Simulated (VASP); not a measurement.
CuS: electron localisation function with LDA

The system is CuS.

```
Cu S
1.0
     4.87981    0.00000    0.00000
     0.00000    4.87981    0.00000
     0.00000    0.00000    4.87981
Cu S
4 4
Direct
  0.00000 0.00000 0.00000
  0.00000 0.50000 0.50000
  0.50000 0.00000 0.50000
  0.50000 0.50000 0.00000
  0.50000 0.00000 0.00000
  0.00000 0.50000 0.00000
  0.00000 0.00000 0.50000
  0.50000 0.50000 0.50000
```

Measurements of this composition are mostly on another form, of space group No. 194.

```
Program                : VASP 6.6.1
Task                   : electron localisation function
Functional             : LDA
Potentials or basis    : VASP PAW LDA potentials, release 64 (Cu, S)
Cutoff                 : 520 eV
k mesh                 : 6 × 6 × 6
Occupations            : gaussian, width 0.05 eV
Spin                   : no spin polarisation
Further INCAR settings : ALGO = Fast; EDIFF = 1e-06
```

- Pressure: -8.3 GPa
- Band gap on the k mesh: none (metal or under the smearing width)

Levels at points of the mesh, in eV from the Fermi level:
```tsv
k point	band 33	band 34	band 35	band 36	band 37	band 38
(0.00, 0.00, 0.00)	-1.98	-0.72	-0.72	-0.72	1.19	1.19
(0.50, 0.00, 0.00)	-1.28	-1.28	-1.07	-1.07	4.45	4.45
(0.50, 0.50, 0.00)	0.87	0.87	0.87	0.87	5.28	5.28
(0.50, 0.50, 0.50)	1.11	1.11	1.11	1.11	4.31	4.31
```

Run time: 3.4 min on 1 thread of AMD EPYC 7R43 64-Core Processor (Zen 3), on a shared host, peak memory 0.17 GiB.

Caveat: the run has no spin polarisation. With open d or f shells a metallic result of LDA can be an artefact of self-interaction; +U or a hybrid may open a gap.
